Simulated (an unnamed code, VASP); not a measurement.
# Cu3Pt in two plane-wave programs

One calculation is typed for both programs; each brings its own data sets. How far apart do they land? The two relaxations start from unlike cells of this crystal (the structure described is the unnamed code's start), so only their ends are compared.

Main program and level: unnamed code; plane waves, with VASP 6.6.1 beside it; PBEsol with D3(BJ).

### 1. The starting structure

The structure is cubic, space group Pm-3m (No. 221). Conventional cell: a = 3.710 Å, b = 3.710 Å, c = 3.710 Å, α = 90.00°, β = 90.00°, γ = 90.00°. Cu has 4 Pt at 2.62 Å and 8 Cu at 2.62 Å nearest. Nearest to Pt lie 12 Cu at 2.62 Å. Farther neighbours are not listed.

Structure file:

```xyz
4
Lattice="3.7100 0.0000 0.0000 0.0000 3.7100 0.0000 0.0000 0.0000 3.7100" Properties=species:S:1:pos:R:3 pbc="T T T"
Cu    0.0000    1.8550    1.8550
Cu    1.8550    0.0000    1.8550
Cu    1.8550    1.8550    0.0000
Pt    0.0000    0.0000    0.0000
```

### 2. VASP: relaxation of cell and atoms, PBEsol with D3(BJ)

The relaxed volume is the usual yardstick between codes: in a stiff, nearly cubic crystal its relative difference is about their pressure difference at one cell divided by the bulk modulus.

Lines of VASP's logs that name or quote its potential files are left out.

INCAR reads:

```
SYSTEM = Cu3Pt
PREC = Accurate
ENCUT = 600
EDIFF = 1E-07
NELM = 120
ISMEAR = 0
SIGMA = 0.1
LREAL = .FALSE.
ALGO = Normal
GGA = PS
IVDW = 12
NBANDS = 27
LASPH = .TRUE.
LORBIT = 11
LWAVE = .FALSE.
LCHARG = .FALSE.
ISIF = 3
IBRION = 2
NSW = 80
EDIFFG = -0.005
GGA_COMPAT = .FALSE.
NELMIN = 4
KPAR = 2
```

POSCAR reads:

```
Cu3Pt
1.0
    3.6225963314      0.0000000000      0.0000000000
    0.0000000000      3.6225963314      0.0000000000
    0.0000000000      0.0000000000      3.6225963314
Cu Pt
3 1
Direct
    0.0000000000      0.5000000000      0.5000000000
    0.5000000000      0.0000000000      0.5000000000
    0.5000000000      0.5000000000      0.0000000000
    0.0000000000      0.0000000000      0.0000000000
```

KPOINTS reads:

```
Automatic mesh
0
Gamma
10 10 10
0 0 0
```

The projector-augmented-wave data sets are Cu and Pt (PBE family, release 64).

On the command line:

```console
> mpirun -np 2 vasp_std
```

Numbers of over 12 decimals in the logs are rounded to 6 here.

Output:

```text
[banner, memory and clock lines left out]
running    2 mpi-ranks, on    1 nodes
 distrk:  each k-point on    1 cores,    2 groups
 distr:  one band on    1 cores,    1 groups

 POSCAR found type information on POSCAR CuPt
 POSCAR found :  2 types and       4 ions
|                                                                             |
|               ----> ADVICE to this user running VASP <----                  |
|                                                                             |
|     You enforced a specific xc type in the INCAR file but a different       |
|     [... a line on the potential file left out ...]
|     I HOPE YOU KNOW WHAT YOU ARE DOING!                                     |
|                                                                             |

 LDA part: xc-table for (Slater+PW92), standard interpolation
 POSCAR, INCAR and KPOINTS ok, starting setup
 FFT: planning ... GRIDC
 FFT: planning ... GRID_SOFT
 FFT: planning ... GRID
 WAVECAR not read
 entering main loop
       N       E                     dE             d eps       ncg     rms          rms(c)
DAV:   1     0.360967319240E+03    0.36097E+03   -0.21722E+04  3200   0.291E+03
DAV:   2     0.130596367167E+02   -0.34791E+03   -0.33612E+03  3039   0.460E+02
DAV:   3    -0.228308479169E+02   -0.35890E+02   -0.34027E+02  3360   0.185E+02
DAV:   4    -0.241230051237E+02   -0.12922E+01   -0.12805E+01  4277   0.404E+01
DAV:   5    -0.241383894160E+02   -0.15384E-01   -0.15368E-01  4520   0.371E+00    0.207E+01
DAV:   6    -0.235614944656E+02    0.57689E+00   -0.43113E+01  3369   0.180E+02    0.122E+01
DAV:   7    -0.204495187810E+02    0.31120E+01   -0.17064E+01  3891   0.106E+02    0.417E+00
DAV:   8    -0.204138346671E+02    0.35684E-01   -0.72460E-01  4297   0.871E+00    0.212E+00
DAV:   9    -0.203862788659E+02    0.27556E-01   -0.77122E-02  5234   0.443E+00    0.390E-01
DAV:  10    -0.203843568748E+02    0.19220E-02   -0.13884E-02  4471   0.152E+00    0.222E-01
DAV:  11    -0.203837654113E+02    0.59146E-03   -0.18234E-03  4071   0.121E+00    0.679E-02
DAV:  12    -0.203837326133E+02    0.32798E-04   -0.42962E-04  3784   0.220E-01    0.217E-02
DAV:  13    -0.203837298624E+02    0.27509E-05   -0.22901E-05  3757   0.973E-02    0.927E-03
DAV:  14    -0.203837280613E+02    0.18011E-05   -0.53757E-06  4528   0.248E-02    0.457E-03
DAV:  15    -0.203837283524E+02   -0.29115E-06   -0.75563E-07  3297   0.114E-02    0.469E-04
DAV:  16    -0.203837283809E+02   -0.28477E-07   -0.27674E-08  1767   0.211E-03
   1 F= -.22833853E+02 E0= -.22829941E+02  d E =-.228339E+02
 curvature:   0.00 expect dE= 0.000E+00 dE for cont linesearch  0.000E+00
 trial: gam= 0.00000 g(F)=  0.000E+00 g(S)=  0.156E-04 ort = 0.000E+00 (trialstep = 0.100E+01)
 search vector abs. value=  0.156E-04
 bond charge predicted
       N       E                     dE             d eps       ncg     rms          rms(c)
DAV:   1    -0.203860139277E+02   -0.22856E-02   -0.67399E-03  3332   0.169E+00    0.174E-01
DAV:   2    -0.203857467727E+02    0.26716E-03   -0.33145E-03  3242   0.160E+00    0.817E-02
DAV:   3    -0.203856040377E+02    0.14274E-03   -0.10311E-03  3699   0.984E-01    0.452E-02
DAV:   4    -0.203855819224E+02    0.22115E-04   -0.55428E-05  4589   0.186E-01    0.216E-02
DAV:   5    -0.203855759859E+02    0.59365E-05   -0.16123E-05  5097   0.823E-02    0.551E-03
DAV:   6    -0.203855755682E+02    0.41769E-06   -0.27326E-06  4546   0.242E-02    0.104E-03
DAV:   7    -0.203855756592E+02   -0.90987E-07   -0.16529E-07  2071   0.390E-03
   2 F= -.22833848E+02 E0= -.22829937E+02  d E =0.499803E-05
 trial-energy change:    0.000005  1 .order    0.000003   -0.000016    0.000021
 step:   0.3387(harm=  0.4298)  dis= 0.00000  next Energy=   -22.833856 (dE=-0.254E-05)
 bond charge predicted
       N       E                     dE             d eps       ncg     rms          rms(c)
DAV:   1    -0.203845471874E+02    0.10284E-02   -0.29442E-03  3326   0.111E+00    0.115E-01
DAV:   2    -0.203844338670E+02    0.11332E-03   -0.14592E-03  3230   0.106E+00    0.545E-02
DAV:   3    -0.203843694018E+02    0.64465E-04   -0.45666E-04  3723   0.654E-01    0.298E-02
DAV:   4    -0.203843601140E+02    0.92878E-05   -0.24225E-05  4590   0.122E-01    0.143E-02
DAV:   5    -0.203843578326E+02    0.22814E-05   -0.71277E-06  5089   0.544E-02    0.369E-03
DAV:   6    -0.203843575811E+02    0.25152E-06   -0.11939E-06  3884   0.163E-02    0.683E-04
DAV:   7    -0.203843575398E+02    0.41334E-07   -0.11410E-07  1866   0.342E-03
   3 F= -.22833855E+02 E0= -.22829943E+02  d E =-.169324E-05
 curvature:  -0.21 expect dE=-0.305E-06 dE for cont linesearch -0.305E-06
 trial: gam=-0.21240 g(F)=  0.374E-64 g(S)=  0.146E-05 ort = 0.476E-05 (trialstep = 0.868E+00)
 search vector abs. value=  0.137E-06
 reached required accuracy - stopping structural energy minimisation
```

Parts of OUTCAR (step 2):

```text
ion  position               nearest neighbor table
   1  0.000  0.500  0.500-   2 2.56   3 2.56   4 2.56   3 2.56   4 2.56   2 2.56   4 2.56   4 2.56
                             2 2.56   3 2.56   3 2.56   2 2.56
   2  0.500  0.000  0.500-   1 2.56   3 2.56   4 2.56   3 2.56   4 2.56   1 2.56   3 2.56   3 2.56
                             1 2.56   4 2.56   4 2.56   1 2.56
   3  0.500  0.500  0.000-   1 2.56   2 2.56   4 2.56   1 2.56   2 2.56   2 2.56   4 2.56   2 2.56
                             1 2.56   4 2.56   1 2.56   4 2.56
   4  0.000  0.000  0.000-   1 2.56   2 2.56   3 2.56   1 2.56   2 2.56   1 2.56   3 2.56   1 2.56
                             2 2.56   3 2.56   2 2.56   3 2.56

  LATTYP: Found a simple cubic cell.
 ALAT       =     3.6225963314

 Subroutine GETGRP returns: Found 48 space group operations
 (whereof 48 operations were pure point group operations)

The static configuration has the point symmetry O_h .

 Found     56 irreducible k-points:

   k-points           NKPTS =     56   k-points in BZ     NKDIM =     56   number of bands    NBANDS=     27

   dimension x,y,z NGX =    30 NGY =   30 NGZ =   30
   dimension x,y,z NGXF=    60 NGYF=   60 NGZF=   60

   ENCUT  =  600.0 eV  44.10 Ry    6.64 a.u.   7.24  7.24  7.24*2*pi/ulx,y,z

   NELECT =      43.0000    total number of electrons

 k-points in reciprocal lattice and weights: Automatic mesh
   0.00000000  0.00000000  0.00000000       0.001
   0.10000000  0.00000000  0.00000000       0.006
   0.20000000  0.00000000  0.00000000       0.006
   0.30000000  0.00000000  0.00000000       0.006
   0.40000000  0.00000000  0.00000000       0.006
   0.50000000  0.00000000  0.00000000       0.003
   0.10000000  0.10000000  0.00000000       0.012
   0.20000000  0.10000000  0.00000000       0.024
   0.30000000  0.10000000  0.00000000       0.024
[...]
0.50000000  0.50000000  0.40000000       0.006
   0.50000000  0.50000000  0.50000000       0.001

 Edisp (eV)   -2.44827

 average (electrostatic) potential at core
       1 -61.7059       2 -61.7059       3 -61.7059       4 -64.4585

 E-fermi :   8.9964

 k-point     1 :       0.0000    0.0000    0.0000
  band No.  band energies     occupation
    ...
     17       8.3582      2.00000
     18       8.3582      2.00000
     19       8.9735      1.25363
     20       8.9735      1.25363
     21       8.9735      1.25363
     22      10.8247      0.00000
     23      10.8247      0.00000
     24      10.8247      0.00000
     25      16.6346      0.00000
     26      18.6080      0.00000
    ...

 k-point     2 :       0.1000    0.0000    0.0000
  band No.  band energies     occupation
    ...
     17       8.2656      2.00000
     18       8.3093      2.00000
     19       8.6305      2.00000
     20       8.6305      2.00000
     21       8.9680      1.31191
     22      10.2305      0.00000
     23      11.3439      0.00000
     24      11.3439      0.00000
     25      16.9555      0.00000
     26      18.4428      0.00000
    ...

 k-point     3 :       0.2000    0.0000    0.0000
  band No.  band energies     occupation
    ...
     17       7.9578      2.00000
     18       8.1241      2.00000
     19       8.1241      2.00000
     20       8.1848      2.00000
     21       8.9540      1.45098
     22       9.0621      0.35248
     23      12.3920      0.00000
     24      12.3920      0.00000
     25      17.2976      0.00000
     26      18.0443      0.00000
    ...

 Edisp (eV)   -2.44950

  Total       0.00635     0.00635     0.00635     0.00000    -0.00000     0.00000
  in kB       0.21388     0.21388     0.21388     0.00000    -0.00000     0.00000
  external pressure =        0.21 kB  Pullay stress =        0.00 kB

  energy-cutoff  :      600.00
  volume of cell :       47.55
      direct lattice vectors                 reciprocal lattice vectors
     3.622903195 -0.000000000 -0.000000000     0.276021728  0.000000000  0.000000000
    -0.000000000  3.622903195  0.000000000     0.000000000  0.276021728  0.000000000
    -0.000000000 -0.000000000  3.622903195     0.000000000 -0.000000000  0.276021728

 POSITION                                       TOTAL-FORCE (eV/Angst)
 -----------------------------------------------------------------------------------
     -0.00000      1.81145      1.81145        -0.000000     -0.000000      0.000000
      1.81145     -0.00000      1.81145         0.000000     -0.000000      0.000000
      1.81145      1.81145     -0.00000         0.000000      0.000000      0.000000
      0.00000      0.00000      0.00000         0.000000      0.000000      0.000000
 -----------------------------------------------------------------------------------
    total drift:                                0.000000      0.000000     -0.000000

  FREE ENERGIE OF THE ION-ELECTRON SYSTEM (eV)
  ---------------------------------------------------
  free  energy   TOTEN  =       -22.8338547878 eV

  energy  without entropy=      -22.8260309036  energy(sigma->0) =      -22.82994285

 reached required accuracy - stopping structural energy minimisation

 total charge
# of ion       s       p       d       tot
------------------------------------------
    1        0.457   0.435   9.188  10.080
    2        0.457   0.435   9.188  10.080
    3        0.457   0.435   9.188  10.080
    4        0.707   0.629   8.180   9.516
--------------------------------------------------
tot          2.078   1.933  35.744  39.755

[... 3 further parts left out ...]
```

This run has no spin polarisation. Its electron count is odd, so without a moment it is a metal by construction. Dispersion corrections of this kind ignore metallic screening and tend to overbind metals. The run keeps the 48 symmetry operations of its start, so it cannot find a distortion of lower symmetry.

(Part 1 of 2 ends here.)

[Lines on the potential files, build, host, timing and source positions are cut from VASP's logs without a mark.]

[Logs are printed without paths, hosts, clocks, repeated set-up lines and the standing remarks that a program may print on its own settings, such as how far it seeks lower states.]

[Hosts, paths, dates, database ids (printed as entryN), source tags and the programs' standing remarks are cut or masked in the printed files.]

[VASP runs that did not converge can be left out without a line of their own.]
